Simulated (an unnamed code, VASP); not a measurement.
# Al31Ga5N36 (Al0.87Ga0.13N, wurtzite): VASP beside the unnamed code, part 2 of 2

Aim: how closely do two programs agree when they are given the same cell, functional and k mesh? The cell is invented: As first built, before any earlier steps moved the atoms or strained the cell (in the runner's words): 3x3x2 conventional cells of the AlN type (72 atoms: 36 N, 31 Al, 5 Ga); Al/Ga share their sites, the best of 600 random draws by like-pair counts in two shells; start lattice by linear mixing of the end members' cells; atoms moved at random by 0.02 A. It may not be a known or stable phase. Of the first pair: The structure shown is the start of the unnamed-code relaxation below; VASP solves that cell, so the two are compared at the walk's first step.

VASP 6.6.1 and the unnamed code.

So far: The starting structure; the unnamed code: relaxation, PBE.

## (3) VASP: single point, PBE, start cell, pair 1

Level of this step: PBE; plane waves and PAW (N, Al, Ga_d); invented cell (VASP).

The same cell, functional and mesh now go to VASP, with its own data sets.

Lines of VASP's logs that name or quote its potential files are left out.

Contents of INCAR:

```
SYSTEM = Al31Ga5N36
PREC = Accurate
ENCUT = 520
EDIFF = 1E-06
NELM = 120
ISMEAR = 0
SIGMA = 0.01
LREAL = Auto
ALGO = Normal
GGA = PE
NBANDS = 224
LORBIT = 11
LWAVE = .FALSE.
LCHARG = .FALSE.
ISIF = 2
LASPH = .TRUE.
GGA_COMPAT = .FALSE.
EFERMI = MIDGAP
KPAR = 8
```

Contents of POSCAR:

```
Al31Ga5N36
1.0
    9.3651300000      0.0000000000      0.0000000000
   -4.6825700000      8.1104400000      0.0000000000
    0.0000000000      0.0000000000     10.0101000000
N Al Ga
36 31 5
Direct
    0.1111706417      0.2218498626      0.1907673250
    0.2217455917      0.1095501600      0.4397758264
    0.1123302907      0.2236993307      0.6865166182
    0.2207164746      0.1108447877      0.9386519615
    0.1131935454      0.5561843747      0.1873407858
    0.2228448508      0.4416529806      0.4401754228
    0.1120820712      0.5568871726      0.6888242875
    0.2211935000      0.4450560019      0.9383023147
    0.1101180123      0.8901243336      0.1858023396
    0.2231868962      0.7751244076      0.4416838993
    0.1097310055      0.8875350782      0.6867264063
    0.2216235812      0.7733859075      0.9379726476
    0.4398690942      0.2162767988      0.1911968911
    0.5579423439      0.1115845749      0.4386369767
    0.4479348237      0.2223923733      0.6902628345
    0.5552984656      0.1097351068      0.9400705288
    0.4403114733      0.5556295343      0.1875705537
    0.5578636430      0.4445134913      0.4408647266
    0.4440321685      0.5574543428      0.6899331675
    0.5555279558      0.4453519168      0.9383123046
    0.4466097185      0.8857225995      0.1900180817
    0.5585744381      0.7811783331      0.4375181067
    0.4401074662      0.8873254719      0.6919411394
    0.5546905620      0.7778739501      0.9393712351
    0.7772308074      0.2211963839      0.1914066793
    0.8897765283      0.1163192133      0.4377478746
    0.7777639687      0.2225403307      0.6894236821
    0.8892203593      0.1149506069      0.9376829402
    0.7728813968      0.5586749917      0.1891989091
    0.8919682054      0.4472753636      0.4423632132
    0.7751147744      0.5521648641      0.6898732280
    0.8927500248      0.4480274806      0.9358048371
    0.7816385518      0.8935150251      0.1942338238
    0.8926236456      0.7764190352      0.4379276930
    0.7782234996      0.8897174506      0.6893137931
    0.8886245693      0.7792055671      0.9398107911
    0.1134252245      0.2260173307      0.0011987892
    0.2228817150      0.1166274579      0.2505569375
    0.2241786217      0.1098460749      0.7475050199
    0.1125445465      0.5536690981      0.9994205852
    0.2220793562      0.4461656827      0.2508366550
    0.1086802341      0.5532868747      0.4982867304
    0.1176741387      0.8908641208      0.9986913218
    0.2220874604      0.7772821203      0.2497977043
    0.1115818250      0.8882255463      0.4972377898
    0.2248866490      0.7826455778      0.7520004795
    0.4467099629      0.2229965329      0.0002996973
    0.5566414422      0.1131257984      0.2509265642
    0.4434920148      0.2213443414      0.4995254793
    0.5560046005      0.1123860111      0.7482842329
    0.4484558349      0.5589339173      0.0003896065
    0.4474610940      0.5532498853      0.4954296161
    0.4428550249      0.8885707804      0.9967432893
    0.5568156059      0.7749271310      0.2450624869
    0.4466702770      0.8862281208      0.4998551463
    0.5544265831      0.7736941522      0.7493831230
    0.7727421343      0.2216155967      0.0001398587
    0.8875367801      0.1111776920      0.2475299947
    0.7746868741      0.2230705116      0.5009840062
    0.7766774092      0.5531759066      0.9980319877
    0.8889099508      0.4443408742      0.2479495709
    0.7747520605      0.5563939811      0.5025923817
    0.8915069822      0.4438970019      0.7479046163
    0.7744826468      0.8833676101      0.9994805247
    0.8856884898      0.7757039076      0.2474201057
    0.7773002003      0.8839840995      0.4996553481
    0.8851774833      0.7754079927      0.7508216701
    0.1101342906      0.2202469903      0.5013836026
    0.2216020029      0.4446984381      0.7499425580
    0.5541952794      0.4442668955      0.2495479566
    0.5546303852      0.4425530551      0.7519605199
    0.8896801461      0.1100186920      0.7517807015
```

Contents of KPOINTS:

```
Automatic mesh
0
Gamma
2 2 2
0 0 0
```

Potentials, in the order of the species: N, Al and Ga_d (PBE family, release 64).

The run is started by

```
$ mpirun -np 8 vasp_std
```

Numbers of over 12 decimals in the logs are rounded to 6 here.

What it wrote:

```text
[banner, memory and clock lines left out]
running    8 mpi-ranks, on    1 nodes
[...]
|                                                                             |
|           W    W    AA    RRRRR   N    N  II  N    N   GGGG   !!!           |
|           W    W   A  A   R    R  NN   N  II  NN   N  G    G  !!!           |
|           W    W  A    A  R    R  N N  N  II  N N  N  G       !!!           |
|           W WW W  AAAAAA  RRRRR   N  N N  II  N  N N  G  GGG   !            |
|           WW  WW  A    A  R   R   N   NN  II  N   NN  G    G                |
|           W    W  A    A  R    R  N    N  II  N    N   GGGG   !!!           |
|                                                                             |
|     For optimal performance we recommend to set                             |
|       NCORE = 2 up to number-of-cores-per-socket                            |
|     NCORE specifies how many cores store one orbital (NPAR=cpu/NCORE).      |
|     This setting can greatly improve the performance of VASP for DFT.       |
|     The default, NCORE=1 might be grossly inefficient on modern             |
|     multi-core architectures or massively parallel machines. Do your        |
|     Unfortunately you need to use the default for GW and RPA                |
|     calculations (for HF NCORE is supported but not extensively tested      |
|     yet).                                                                   |
|                                                                             |

 LDA part: xc-table for (Slater+PW92), standard interpolation
 POSCAR, INCAR and KPOINTS ok, starting setup
[...]
entering main loop
       N       E                     dE             d eps       ncg     rms          rms(c)
DAV:   1     0.372721263543E+04    0.37272E+04   -0.13004E+05  3584   0.169E+03
DAV:   2     0.206622271218E+03   -0.35206E+04   -0.32711E+04  4112   0.450E+02
DAV:   3    -0.532799802617E+03   -0.73942E+03   -0.70078E+03  4544   0.194E+02
DAV:   4    -0.602600775869E+03   -0.69801E+02   -0.69059E+02  5296   0.613E+01
[...]
DAV:  15    -0.520503550602E+03   -0.70658E-05   -0.59024E-05  4744   0.370E-02    0.827E-03
DAV:  16    -0.520503551083E+03   -0.48073E-06   -0.12612E-05  4480   0.230E-02    0.462E-03
DAV:  17    -0.520503551228E+03   -0.14524E-06   -0.48349E-06  3272   0.974E-03
   1 F= -.52050355E+03 E0= -.52050355E+03  d E =0.000000E+00
```

Hardware: 8 MPI ranks of Intel Xeon Platinum 8259CL at 2.50GHz (Skylake/Cascade Lake), shared host.

From OUTCAR (step 3):

```text
 POSITION                                       TOTAL-FORCE (eV/Angst)
 -----------------------------------------------------------------------------------
      0.00230      1.79930      1.90960        -0.269032      0.548979     -0.229286
      1.56370      0.88850      4.40220         1.028506     -0.265371     -0.325726
      0.00450      1.81430      6.87210         1.051868     -0.808809      1.444288
      1.54800      0.89900      9.39600         0.507829      0.377786     -0.030414
     -1.54430      4.51090      1.87530        -0.515093     -0.148558      0.413594
      0.01890      3.58200      4.40620         0.060067      1.466095     -0.563648
     -1.55800      4.51660      6.89520        -0.863807      0.629205     -0.222319
     -0.01250      3.60960      9.39250         0.749894      0.066520      1.561117
     -3.13680      7.21930      1.85990         0.328153     -0.114701      0.808989
     -1.53940      6.28660      4.42130        -0.049350      0.332741     -0.504757
     -3.12830      7.19830      6.87420        -0.142098      0.113771      0.552984
     -1.54590      6.27250      9.38920        -0.106157      0.598052      0.466449
      3.10670      1.75410      1.91390         0.366873      0.148562     -0.555305
      4.70270      0.90500      4.39080        -0.658208     -0.193220      0.426462
[...]
-----------------------------------------------------------------------------------
    total drift:                                0.000217     -0.007588     -0.005982

  FREE ENERGIE OF THE ION-ELECTRON SYSTEM (eV)
  ---------------------------------------------------
  free  energy   TOTEN  =      -520.5035512283 eV

  energy  without entropy=     -520.5035512283  energy(sigma->0) =     -520.50355123
```

The gap is read on the k-mesh alone, so it is an upper bound where the band edges lie off the mesh.

## (4) Comparison

Known differences besides the potentials themselves: fixed occupations in the unnamed code, narrow Gaussian smearing in VASP; the cutoff is 420 eV in the unnamed code and 520 eV in VASP (PREC = Accurate, projectors in real space). Total energies have different zeros and are not compared.

Forces on 9 of the 72 atoms, those with the largest forces and the largest differences (eV/Å; atoms numbered as in POSCAR):

```
atom         unnamed x, y, z            VASP x, y, z
  N3    1.041, -0.806, 1.456    1.052, -0.809, 1.444
  N6    0.063, 1.457, -0.560    0.060, 1.466, -0.564
  N8     0.749, 0.069, 1.557     0.750, 0.067, 1.561
 N13    0.365, 0.164, -0.550    0.367, 0.149, -0.555
 N17    -0.005, 0.178, 0.015    -0.018, 0.186, 0.011
 N20    0.076, -0.223, 1.925    0.077, -0.224, 1.923
 N26  -0.775, -1.319, -0.001  -0.781, -1.324, -0.002
 N28    0.052, -0.524, 2.221    0.054, -0.526, 2.219
 N29   1.727, -0.316, -0.655   1.732, -0.314, -0.657
```

The forces differ by 4.0 meV/Å r.m.s., which is 0.7 % of the r.m.s. force of 0.589 eV/Å (both taken over all components).

## (5) the unnamed code: relaxation, PBE

This run makes the geometry at which the two programs are then compared. The cell compared in this pair holds 777.43 Å³, against 760.32 Å³ for the pair before.

The structure compared here is the end of the unnamed-code relaxation.

This is the run of step 2 again, met here at its other cell.

## (6) VASP: single point, PBE, relaxed cell, pair 2

The same cell, functional and mesh now go to VASP, with its own data sets.

Edit INCAR of step 3 so:

```diff
@@ -2,3 +2,3 @@
 PREC = Accurate
-ENCUT = 520
+ENCUT = 600
 EDIFF = 1E-06
```

Contents of POSCAR:

```
Al31Ga5N36
1.0
    9.4243250000      0.0000420000      0.0003370000
   -4.7121310000      8.1614140000      0.0000350000
    0.0003610000      0.0002510000     10.1075140000
N Al Ga
36 31 5
Direct
    0.1114000000      0.2218200000      0.1911800000
    0.2252200000      0.1075500000      0.4367100000
    0.1138300000      0.2193000000      0.6917400000
    0.2221400000      0.1106600000      0.9401500000
    0.1108200000      0.5560900000      0.1895600000
    0.2249200000      0.4502400000      0.4370900000
    0.1083900000      0.5584700000      0.6872800000
    0.2221600000      0.4445200000      0.9462500000
    0.1109800000      0.8881900000      0.1884500000
    0.2226100000      0.7781600000      0.4388000000
    0.1112400000      0.8888100000      0.6891500000
    0.2223600000      0.7776000000      0.9390100000
    0.4419500000      0.2161200000      0.1877700000
    0.5553400000      0.1105100000      0.4387100000
    0.4413400000      0.2159200000      0.6884800000
    0.5559500000      0.1108000000      0.9388800000
    0.4424500000      0.5589200000      0.1888900000
    0.5557900000      0.4440300000      0.4453700000
    0.4470100000      0.5611200000      0.6865500000
    0.5557500000      0.4444000000      0.9454300000
    0.4444000000      0.8887300000      0.1888000000
    0.5555400000      0.7782400000      0.4383800000
    0.4444600000      0.8886700000      0.6891300000
    0.5558900000      0.7780000000      0.9390800000
    0.7773500000      0.2225500000      0.1897700000
    0.8827500000      0.1079200000      0.4372700000
    0.7750300000      0.2250100000      0.6875200000
    0.8885900000      0.1107700000      0.9465100000
    0.7840500000      0.5585800000      0.1880700000
    0.8889200000      0.4443200000      0.4384800000
    0.7840600000      0.5586300000      0.6881000000
    0.8891800000      0.4441200000      0.9390700000
    0.7774800000      0.8878100000      0.1897500000
    0.8894100000      0.7778600000      0.4388100000
    0.7750600000      0.8830500000      0.6873600000
    0.8890800000      0.7780100000      0.9388900000
    0.1116900000      0.2216100000      0.0016400000
    0.2217800000      0.1093400000      0.2481600000
    0.2224700000      0.1086400000      0.7506500000
    0.1105900000      0.5561200000      0.0002900000
    0.2216400000      0.4450600000      0.2480800000
    0.1108500000      0.5565400000      0.4977700000
    0.1109900000      0.8883400000      0.9989000000
    0.2224000000      0.7780200000      0.2487800000
    0.1112400000      0.8880100000      0.4988800000
    0.2224000000      0.7784900000      0.7487200000
    0.4442300000      0.2207900000      0.9992000000
    0.5554600000      0.1098900000      0.2491300000
    0.4445100000      0.2204800000      0.4992500000
    0.5550300000      0.1099200000      0.7490600000
    0.4451500000      0.5568500000      0.0006000000
    0.4450500000      0.5571800000      0.4980900000
    0.4445600000      0.8887600000      0.9988200000
    0.5557200000      0.7789400000      0.2491900000
    0.4445100000      0.8887500000      0.4986400000
    0.5558100000      0.7789000000      0.7492500000
    0.7772000000      0.2227300000      0.0003200000
    0.8880400000      0.1104800000      0.2479000000
    0.7767500000      0.2224200000      0.4978100000
    0.7793800000      0.5562300000      0.9991100000
    0.8897200000      0.4444100000      0.2491500000
    0.7794300000      0.5561800000      0.4990900000
    0.8892200000      0.4449600000      0.7491900000
    0.7772200000      0.8874100000      0.0003100000
    0.8901200000      0.7785700000      0.2490800000
    0.7767600000      0.8874100000      0.4978300000
    0.8900100000      0.7781000000      0.7489700000
    0.1113400000      0.2218300000      0.4975500000
    0.2223000000      0.4460500000      0.7512100000
    0.5559100000      0.4441000000      0.2497900000
    0.5564400000      0.4443100000      0.7496300000
    0.8869500000      0.1096800000      0.7510800000
```

KPOINTS is that of step 3.

The run is started by

```
$ mpirun -np 8 vasp_std
```

What it wrote:

```text
[banner, memory and clock lines left out]
running    8 mpi-ranks, on    1 nodes
[...]
[... a notice as in an earlier step ...]

 LDA part: xc-table for (Slater+PW92), standard interpolation
 POSCAR, INCAR and KPOINTS ok, starting setup
[...]
entering main loop
       N       E                     dE             d eps       ncg     rms          rms(c)
DAV:   1     0.410241526049E+04    0.41024E+04   -0.14129E+05  3584   0.186E+03
DAV:   2     0.415580389290E+03   -0.36868E+04   -0.34162E+04  3872   0.505E+02
DAV:   3    -0.513673194247E+03   -0.92925E+03   -0.87311E+03  4712   0.216E+02
DAV:   4    -0.600470308987E+03   -0.86797E+02   -0.85599E+02  4864   0.693E+01
[...]
DAV:  15    -0.522244081318E+03   -0.94028E-05   -0.96653E-05  4416   0.311E-02    0.119E-02
DAV:  16    -0.522244080009E+03    0.13089E-05   -0.20325E-05  5272   0.207E-02    0.608E-03
DAV:  17    -0.522244080418E+03   -0.40948E-06   -0.77703E-06  3936   0.109E-02
   1 F= -.52224408E+03 E0= -.52224408E+03  d E =0.000000E+00
```

Hardware: 8 MPI ranks of Intel Xeon Platinum 8259CL at 2.50GHz (Skylake/Cascade Lake), shared host.

From OUTCAR (step 6):

```text
 POSITION                                       TOTAL-FORCE (eV/Angst)
 -----------------------------------------------------------------------------------
      0.00469      1.81042      1.93240         0.000330     -0.000616     -0.002084
      1.61591      0.87788      4.41413         0.016757     -0.009668     -0.008025
      0.03965      1.78998      6.99182         0.014322     -0.008206      0.007823
      1.57241      0.90339      9.50266        -0.000565     -0.000397     -0.002362
     -1.57590      4.53853      1.91604        -0.001102     -0.000269     -0.000309
     -0.00171      3.67471      4.41798         0.001239      0.018898     -0.007034
     -1.60983      4.55808      6.94675        -0.014844      0.008676     -0.007112
     -0.00059      3.62816      9.56433         0.001143     -0.000221      0.017035
     -3.13929      7.24894      1.90483         0.000046      0.001145     -0.000825
     -1.56868      6.35101      4.43528        -0.000314     -0.001129     -0.000577
     -3.13958      7.25412      6.96566         0.000903     -0.000253     -0.000556
     -1.56822      6.34656      9.49116         0.000252     -0.000020     -0.003071
      3.14676      1.76391      1.89804        -0.000812     -0.019291     -0.007751
      4.71313      0.90205      4.43446        -0.000017     -0.000412     -0.001336
[...]
-----------------------------------------------------------------------------------
    total drift:                                0.000729      0.002507      0.035487

  FREE ENERGIE OF THE ION-ELECTRON SYSTEM (eV)
  ---------------------------------------------------
  free  energy   TOTEN  =      -522.2440804184 eV

  energy  without entropy=     -522.2440804184  energy(sigma->0) =     -522.24408042
```

The run ends at a pressure of -0.35 GPa, with forces up to 0.022 eV/Å.

## (7) Differences

What differs besides the data sets and the points named for the pairs above, as far as they apply: the cutoff is 420 eV in the unnamed code and 600 eV in VASP (PREC = Accurate, projectors in real space). Total energies have different zeros and are not compared.

Compared:

```
              quantity  unnamed  VASP  difference
        pressure (GPa)    0.01  -0.35       +0.36
gap on the k mesh (eV)   3.643  3.651      -0.008
```

The largest component of a force difference here is 20 meV/Å. A gap on the mesh is an upper bound, since the band edges may lie between its points.

## (8) Results

```yaml
r_m_s_force_difference_single_point_pbe_start_cell_pair_1: 0.68 % of the r.m.s. force
difference_in_gap_on_the_k_mesh_single_point_pbe_relaxed_cell_pair_2: -0.0083 eV
```

In words: The r.m.s. force difference is 0.68 % of the r.m.s. force (single point, PBE, start cell, pair 1), within the 3 % picked in this series as the mark of a large difference. Such differences can come from data sets, numerical settings and the points named under the comparisons, not from the functional's error against experiment.

[Lines on the potential files, build, host, timing and source positions are cut from VASP's logs without a mark.]

[Logs are printed without paths, hosts, clocks, repeated set-up lines and the standing remarks that a program may print on its own settings, such as how far it seeks lower states.]

[Hosts, paths, dates, database ids (printed as entryN), source tags and the programs' standing remarks are cut or masked in the printed files.]

[VASP runs that did not converge can be left out without a line of their own.]
